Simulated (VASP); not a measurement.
# HfRu (Pm-3m) in VASP: notebook

One crystal, HfRu, is run at these levels: PBEsol; tasks: electric field gradients.

Everything below comes from runs of VASP 6.6.1. Logs are shortened: lines on timing, memory, paths and dates and some standing lists are left out, and cuts for length are marked.

### Step 1. The undisturbed crystal

Symmetry: Pm-3m, No. 221, cubic system. Conventional cell: a = 3.233 Å, b = 3.233 Å, c = 3.233 Å, α = 90.00°, β = 90.00°, γ = 90.00°. Hf (site symmetry m-3m) has 8 Ru at 2.80 Å as nearest neighbours. Ru (site symmetry m-3m) has 8 Hf at 2.80 Å as nearest neighbours.

### Step 2. Electric field gradients, PBEsol (shortest bond scaled by 1, crystal datasets)

Contents of INCAR:

```
PREC     = Accurate       # precision mode
ENCUT    = 520            # plane-wave cutoff, eV
EDIFF    = 1E-8           # SCF threshold, eV
ISMEAR   = -1             # smearing method
SIGMA    = 0.05           # smearing width, eV
LREAL    = False          # projectors in reciprocal space
LASPH    = True           # aspherical terms in the spheres
NELM     = 60             # most SCF steps
ALGO     = Normal         # electronic algorithm
ISIF     = 2              # what is computed and relaxed
LWAVE    = False          # write WAVECAR
LCHARG   = False          # write CHGCAR
GGA      = PS             # functional
LEFG     = True         
NBANDS   = 19             # bands
```

Contents of KPOINTS:

```
Automatic mesh
0
Gamma
  9 9 9
```

Contents of POSCAR:

```
HfRu
1.0
    3.2330000000      0.0000000000      0.0000000000
    0.0000000000      3.2330000000      0.0000000000
    0.0000000000      0.0000000000      3.2330000000
Hf Ru
1 1
Direct
    0.0000000000      0.0000000000      0.0000000000
    0.5000000000      0.5000000000      0.5000000000
```

Potentials or basis: VASP PAW PBE potentials, release 64 (Hf_pv, Ru_pv).

Started as:

```sh
$ cat potpaw_PBE.64/Hf_pv/POTCAR potpaw_PBE.64/Ru_pv/POTCAR > POTCAR
$ mpirun -np 1 vasp_std > vasp.out
```

OUTCAR:

```text
PREC = Accurate
   ENCUT = 520
   EDIFF = 1E-8
   ISMEAR = -1
   LREAL = False
   LASPH = True
   NELM = 60
   ISIF = 2
   GGA = PS

 ion  position               nearest neighbor table
   1  0.000  0.000  0.000-   2 2.80   2 2.80   2 2.80   2 2.80   2 2.80   2 2.80   2 2.80   2 2.80

   2  0.500  0.500  0.500-   1 2.80   1 2.80   1 2.80   1 2.80   1 2.80   1 2.80   1 2.80   1 2.80

  LATTYP: Found a simple cubic cell.
 ALAT       =     3.2330000000

  Lattice vectors:

 A1 = (   3.2330000000,   0.0000000000,   0.0000000000)
 A2 = (   0.0000000000,   3.2330000000,   0.0000000000)
 A3 = (   0.0000000000,   0.0000000000,   3.2330000000)

Analysis of symmetry for initial positions (statically):
=====================================================================
 Subroutine PRICEL returns:
 Original cell was already a primitive cell.

 Routine SETGRP: Setting up the symmetry group for a
 simple cubic supercell.

 Subroutine GETGRP returns: Found 48 space group operations
[... 9 lines left out ...]

 Routine SETGRP: Setting up the symmetry group for a
 simple cubic supercell.

 Subroutine GETGRP returns: Found 48 space group operations
[... 11 lines left out ...]
                                     Primitive cell

  volume of cell :      33.7923

  direct lattice vectors                    reciprocal lattice vectors
     3.233000000  0.000000000  0.000000000     0.309310238  0.000000000  0.000000000
     0.000000000  3.233000000  0.000000000     0.000000000  0.309310238  0.000000000
     0.000000000  0.000000000  3.233000000     0.000000000  0.000000000  0.309310238

  length of vectors
     3.233000000  3.233000000  3.233000000     0.309310238  0.309310238  0.309310238

  position of ions in fractional coordinates (direct lattice)
     0.000000000  0.000000000  0.000000000
     0.500000000  0.500000000  0.500000000

  ion indices of the primitive-cell ions
   primitive index   ion index
                 1           1
                 2           2

----------------------------------------------------------------------------------------

 KPOINTS: Automatic mesh

Automatic generation of k-mesh.
 Grid dimensions read from file:
 generate k-points for:    9    9    9

 Generating k-lattice:

  Cartesian coordinates                     Fractional coordinates (reciprocal lattice)
     0.034367804  0.000000000  0.000000000     0.111111111  0.000000000  0.000000000
     0.000000000  0.034367804  0.000000000     0.000000000  0.111111111  0.000000000
     0.000000000  0.000000000  0.034367804     0.000000000  0.000000000  0.111111111

  Length of vectors
     0.034367804  0.034367804  0.034367804

  Shift w.r.t. Gamma in fractional coordinates (k-lattice)
     0.000000000  0.000000000  0.000000000

 Subroutine IBZKPT returns following result:
 ===========================================

 Found     35 irreducible k-points:

 Following reciprocal coordinates:
            Coordinates               Weight
  0.000000  0.000000  0.000000      1.000000
  0.111111  0.000000  0.000000      6.000000
  0.222222  0.000000  0.000000      6.000000
  0.333333  0.000000  0.000000      6.000000
  0.444444  0.000000  0.000000      6.000000
  0.111111  0.111111  0.000000     12.000000
[... 16 lines left out ...]
  0.333333  0.333333  0.111111     24.000000
  0.444444  0.333333  0.111111     48.000000
 [... further k-points ...]
   k-points           NKPTS =     35   k-points in BZ     NKDIM =     35   number of bands    NBANDS=     19
   number of dos      NEDOS =    301   number of ions     NIONS =      2
   total plane-waves  NPLWV =  13824
   dimension x,y,z NGX =    24 NGY =   24 NGZ =   24
   dimension x,y,z NGXF=    48 NGYF=   48 NGZF=   48
   ions per type =               1   1
   NGX,Y,Z   is equivalent  to a cutoff of  12.34, 12.34, 12.34 a.u.
   NGXF,Y,Z  is equivalent  to a cutoff of  24.68, 24.68, 24.68 a.u.
 SYSTEM =  unknown system
   PREC   = accura    normal or accurate (medium, high low for compatibility)
   ISTART =      0    job   : 0-new  1-cont  2-samecut
   ICHARG =      2    charge: 1-file 2-atom 10-const
   ISPIN  =      1    spin polarized calculation?
   LNONCOLLINEAR =      F non collinear calculations
   LSORBIT =      F    spin-orbit coupling
   LASPH  =      T    aspherical Exc in radial PAW
   ENCUT  =  520.0 eV  38.22 Ry    6.18 a.u.   6.01  6.01  6.01*2*pi/ulx,y,z
   NELM   =     60;   NELMIN=  2; NELMDL= -5     # of ELM steps
   EDIFF  = 0.1E-07   stopping-criterion for ELM
   LREAL  =      F    real-space projection
   EDIFFG = 0.1E-06   stopping-criterion for IOM
   NSW    =      0    number of steps for IOM
   IBRION =     -1    ionic relax: 0-MD 1-quasi-New 2-CG
   NFREE  =      0    steps in history (QN), initial steepest desc. (CG)
   ISIF   =      2    stress and relaxation
   ISYM   =      2    0-nonsym 1-usesym 2-fastsym
   POTIM  = 0.5000    time-step for ionic-motion
   TEBEG  =    0.0;   TEEND  =   0.0 temperature during run
   PSTRESS=    0.0 pullay stress
   NELECT =      24.0000    total number of electrons
   NUPDOWN=      -1.0000    fix difference up-down
   EMIN   =  10.00;   EMAX   =-10.00  energy-range for DOS
   EFERMI =   0.00;   METHOD = LEGACY
   ISMEAR =    -1;   SIGMA  =   0.05  broadening in eV -4-tet -1-fermi 0-gaus
   EFERMI_NEDOS =   21; number of points for ismear=-14 and -15
   IALGO  =     38    algorithm
   IMIX   =      4    mixing-type and parameters
     AMIX     =   0.40;   BMIX     =  1.00
     AMIX_MAG =   1.60;   BMIX_MAG =  1.00
  volume/ion in A,a.u.               =      16.90       114.02
  Fermi-wavevector in a.u.,A,eV,Ry     =   1.460628  2.760186 29.027123  2.133433
  Thomas-Fermi vector in A             =   2.577055
   LORBIT       =      0    0 simple, 1 ext, 2 COOP (PROOUT), +10 PAW based schemes
   GGA     = PS    functional components
   LHFCALC =     F    Hartree Fock is set to
   AEXX    =    0.0000 exact exchange contribution
   IVDW    =     0    specifies the selected vdW correction
   LEPSILON=     F    determine dielectric tensor
   LRPA    =     F    only Hartree local field effects (RPA)
 non-spin polarized calculation
  energy-cutoff  :      520.00
  volume of cell :       33.79
 maximum number of plane-waves:       931
   NGX = 13   NGY = 13   NGZ = 13

 number of electron      24.0000012 magnetization

 Free energy of the ion-electron system (eV)
  ---------------------------------------------------
  ext. energy  EPLUGINS =         0.00000000
  ---------------------------------------------------
  free energy    TOTEN  =       -22.23998056 eV

  energy without entropy =      -22.23710292  energy(sigma->0) =      -22.23854174

 E-fermi :   8.3910     XC(G=0): -12.8522

 val. band max:        8.2250599281   @ k =   0.4444   0.1111   0.0000
 cond. band min:       8.4193147818   @ k =   0.3333   0.0000   0.0000
 fundamental gap:      0.1942548537
 Fermi energy:         8.3909522567

 k-point     1 :       0.0000    0.0000    0.0000
  band No.  band energies     occupation
      1     -34.1577      2.00000
      2     -34.1577      2.00000
      3     -34.1577      2.00000
      4     -22.0319      2.00000
      5     -22.0319      2.00000
      6     -22.0319      2.00000
[... 11 lines left out ...]
     18      16.8142      0.00000
     19      16.8142      0.00000

 k-point     2 :       0.1111    0.0000    0.0000
  band No.  band energies     occupation
      1     -34.1672      2.00000
      2     -34.1563      2.00000
      3     -34.1563      2.00000
      4     -22.0804      2.00000
      5     -22.0308      2.00000
      6     -22.0308      2.00000
[... 11 lines left out ...]
     18      16.0405      0.00000
     19      18.0781      0.00000

 k-point     3 :       0.2222    0.0000    0.0000
  band No.  band energies     occupation
      1     -34.1910      2.00000
      2     -34.1527      2.00000
      3     -34.1527      2.00000
      4     -22.2012      2.00000
      5     -22.0280      2.00000
      6     -22.0280      2.00000
[... 11 lines left out ...]
     18      14.6792      0.00000
     19      19.3683      0.00000

 k-point     4 :       0.3333    0.0000    0.0000
  band No.  band energies     occupation
      1     -34.2180      2.00000
      2     -34.1486      2.00000
      3     -34.1486      2.00000
      4     -22.3354      2.00000
      5     -22.0248      2.00000
      6     -22.0248      2.00000
[... 11 lines left out ...]
     18      14.1298      0.00000
     19      19.3683      0.00000

 k-point     5 :       0.4444    0.0000    0.0000
  band No.  band energies     occupation
      1     -34.2356      2.00000
      2     -34.1460      2.00000
      3     -34.1460      2.00000
      4     -22.4212      2.00000
      5     -22.0227      2.00000
      6     -22.0227      2.00000
[... 11 lines left out ...]
     18      14.4584      0.00000
     19      19.3680      0.00000
[... 334 lines left out ...]
      2     -34.1856      2.00000
      3     -34.1555      2.00000
      4     -22.3027      2.00000
      5     -22.1643      2.00000
      6     -22.0533      2.00000
[... 11 lines left out ...]
     18      16.1877      0.00000
     19      19.2235      0.00000

 k-point    22 :       0.4444    0.2222    0.1111
  band No.  band energies     occupation
      1     -34.2366      2.00000
      2     -34.1846      2.00000
      3     -34.1533      2.00000
      4     -22.3797      2.00000
      5     -22.1568      2.00000
      6     -22.0474      2.00000
[... 11 lines left out ...]
     18      15.1337      0.00000
     19      19.3785      0.00000

 k-point    23 :       0.3333    0.3333    0.1111
  band No.  band energies     occupation
      1     -34.2192      2.00000
      2     -34.2145      2.00000
      3     -34.1522      2.00000
      4     -22.2921      2.00000
      5     -22.2687      2.00000
      6     -22.0431      2.00000
[... 11 lines left out ...]
     18      16.2675      0.00000
     19      18.6525      0.00000

 k-point    24 :       0.4444    0.3333    0.1111
  band No.  band energies     occupation
      1     -34.2371      2.00000
      2     -34.2165      2.00000
      3     -34.1501      2.00000
      4     -22.3542      2.00000
      5     -22.2666      2.00000
      6     -22.0363      2.00000
[... 11 lines left out ...]
     18      15.3977      0.00000
     19      18.7971      0.00000

 [... further k-points ...]
[... 5 lines left out ...]
  --------------------------------------------------------------------------------------
  -------------------------------------------------------------------------------------
  Total       -1.2183516     -1.2183516     -1.2183516      0.0000000      0.0000000     -0.0000000
  in kB      -57.7651777    -57.7651777    -57.7651777      0.0000000      0.0000000     -0.0000000
  external PRESSURE =     -57.7651777 kB  Pullay stress =       0.0000000 kB

 VOLUME and BASIS-vectors are now :
 -----------------------------------------------------------------------------
  energy-cutoff  :      520.00
  volume of cell :       33.79
      direct lattice vectors                 reciprocal lattice vectors
     3.233000000  0.000000000  0.000000000     0.309310238  0.000000000  0.000000000
     0.000000000  3.233000000  0.000000000     0.000000000  0.309310238  0.000000000
     0.000000000  0.000000000  3.233000000     0.000000000  0.000000000  0.309310238

 POSITION                                       TOTAL-FORCE (eV/Angst)
 -----------------------------------------------------------------------------------
      0.00000      0.00000      0.00000         0.000000      0.000000      0.000000
      1.61650      1.61650      1.61650         0.000000      0.000000      0.000000
 -----------------------------------------------------------------------------------
    total drift:                                0.000000      0.000000     -0.000000

  FREE ENERGIE OF THE ION-ELECTRON SYSTEM (eV)
  ---------------------------------------------------
  free  energy   TOTEN  =       -22.2399805636 eV

  energy  without entropy=      -22.2371029169  energy(sigma->0) =      -22.23854174

 Electric field gradients (V/A^2)
---------------------------------------------------------------------
 ion       V_xx      V_yy      V_zz      V_xy      V_xz      V_yz
---------------------------------------------------------------------
   1      -0.000     0.000    -0.000     0.000    -0.000     0.000
   2      -0.000    -0.000    -0.000    -0.000     0.000     0.000
---------------------------------------------------------------------

 Electric field gradients after diagonalization (V/A^2)
 (convention: |V_zz| > |V_xx| > |V_yy|)
----------------------------------------------------------------------
 ion       V_xx      V_yy      V_zz     asymmetry (V_yy - V_xx)/ V_zz
----------------------------------------------------------------------
   1      -0.000    -0.000     0.000       0.174
   2      -0.000    -0.000    -0.000      -0.148
----------------------------------------------------------------------

           NMR quadrupolar parameters

 Cq : quadrupolar parameter    Cq=e*Q*V_zz/h
 eta: asymmetry parameters     (V_yy - V_xx)/ V_zz
 Q  : nuclear electric quadrupole moment in mb (millibarn)
----------------------------------------------------------------------
 ion       Cq(MHz)       eta       Q (mb)
----------------------------------------------------------------------
   1       0.000       0.174       1.000
   2      -0.000      -0.148       1.000
----------------------------------------------------------------------
```

Wall time 11 s (1 thread of Intel Xeon Platinum 8488C (Sapphire Rapids), shared host); peak memory 0.14 GiB.

What came out:

| Property | Result |
| --- | --- |
| Free energy | -22.2400 eV |
| Pressure | -5.8 GPa |
| Band gap on the k mesh | none (metal or under the smearing width) |

Electric field gradients, principal values (V/Å²):
```
atom    Vxx    Vyy    Vzz
1 Hf  0.000  0.000  0.000
2 Ru  0.000  0.000  0.000
```

Caveat: the PAW data sets were made with another functional, which shifts forces and pressure a little.

[end of part 1 of 2]
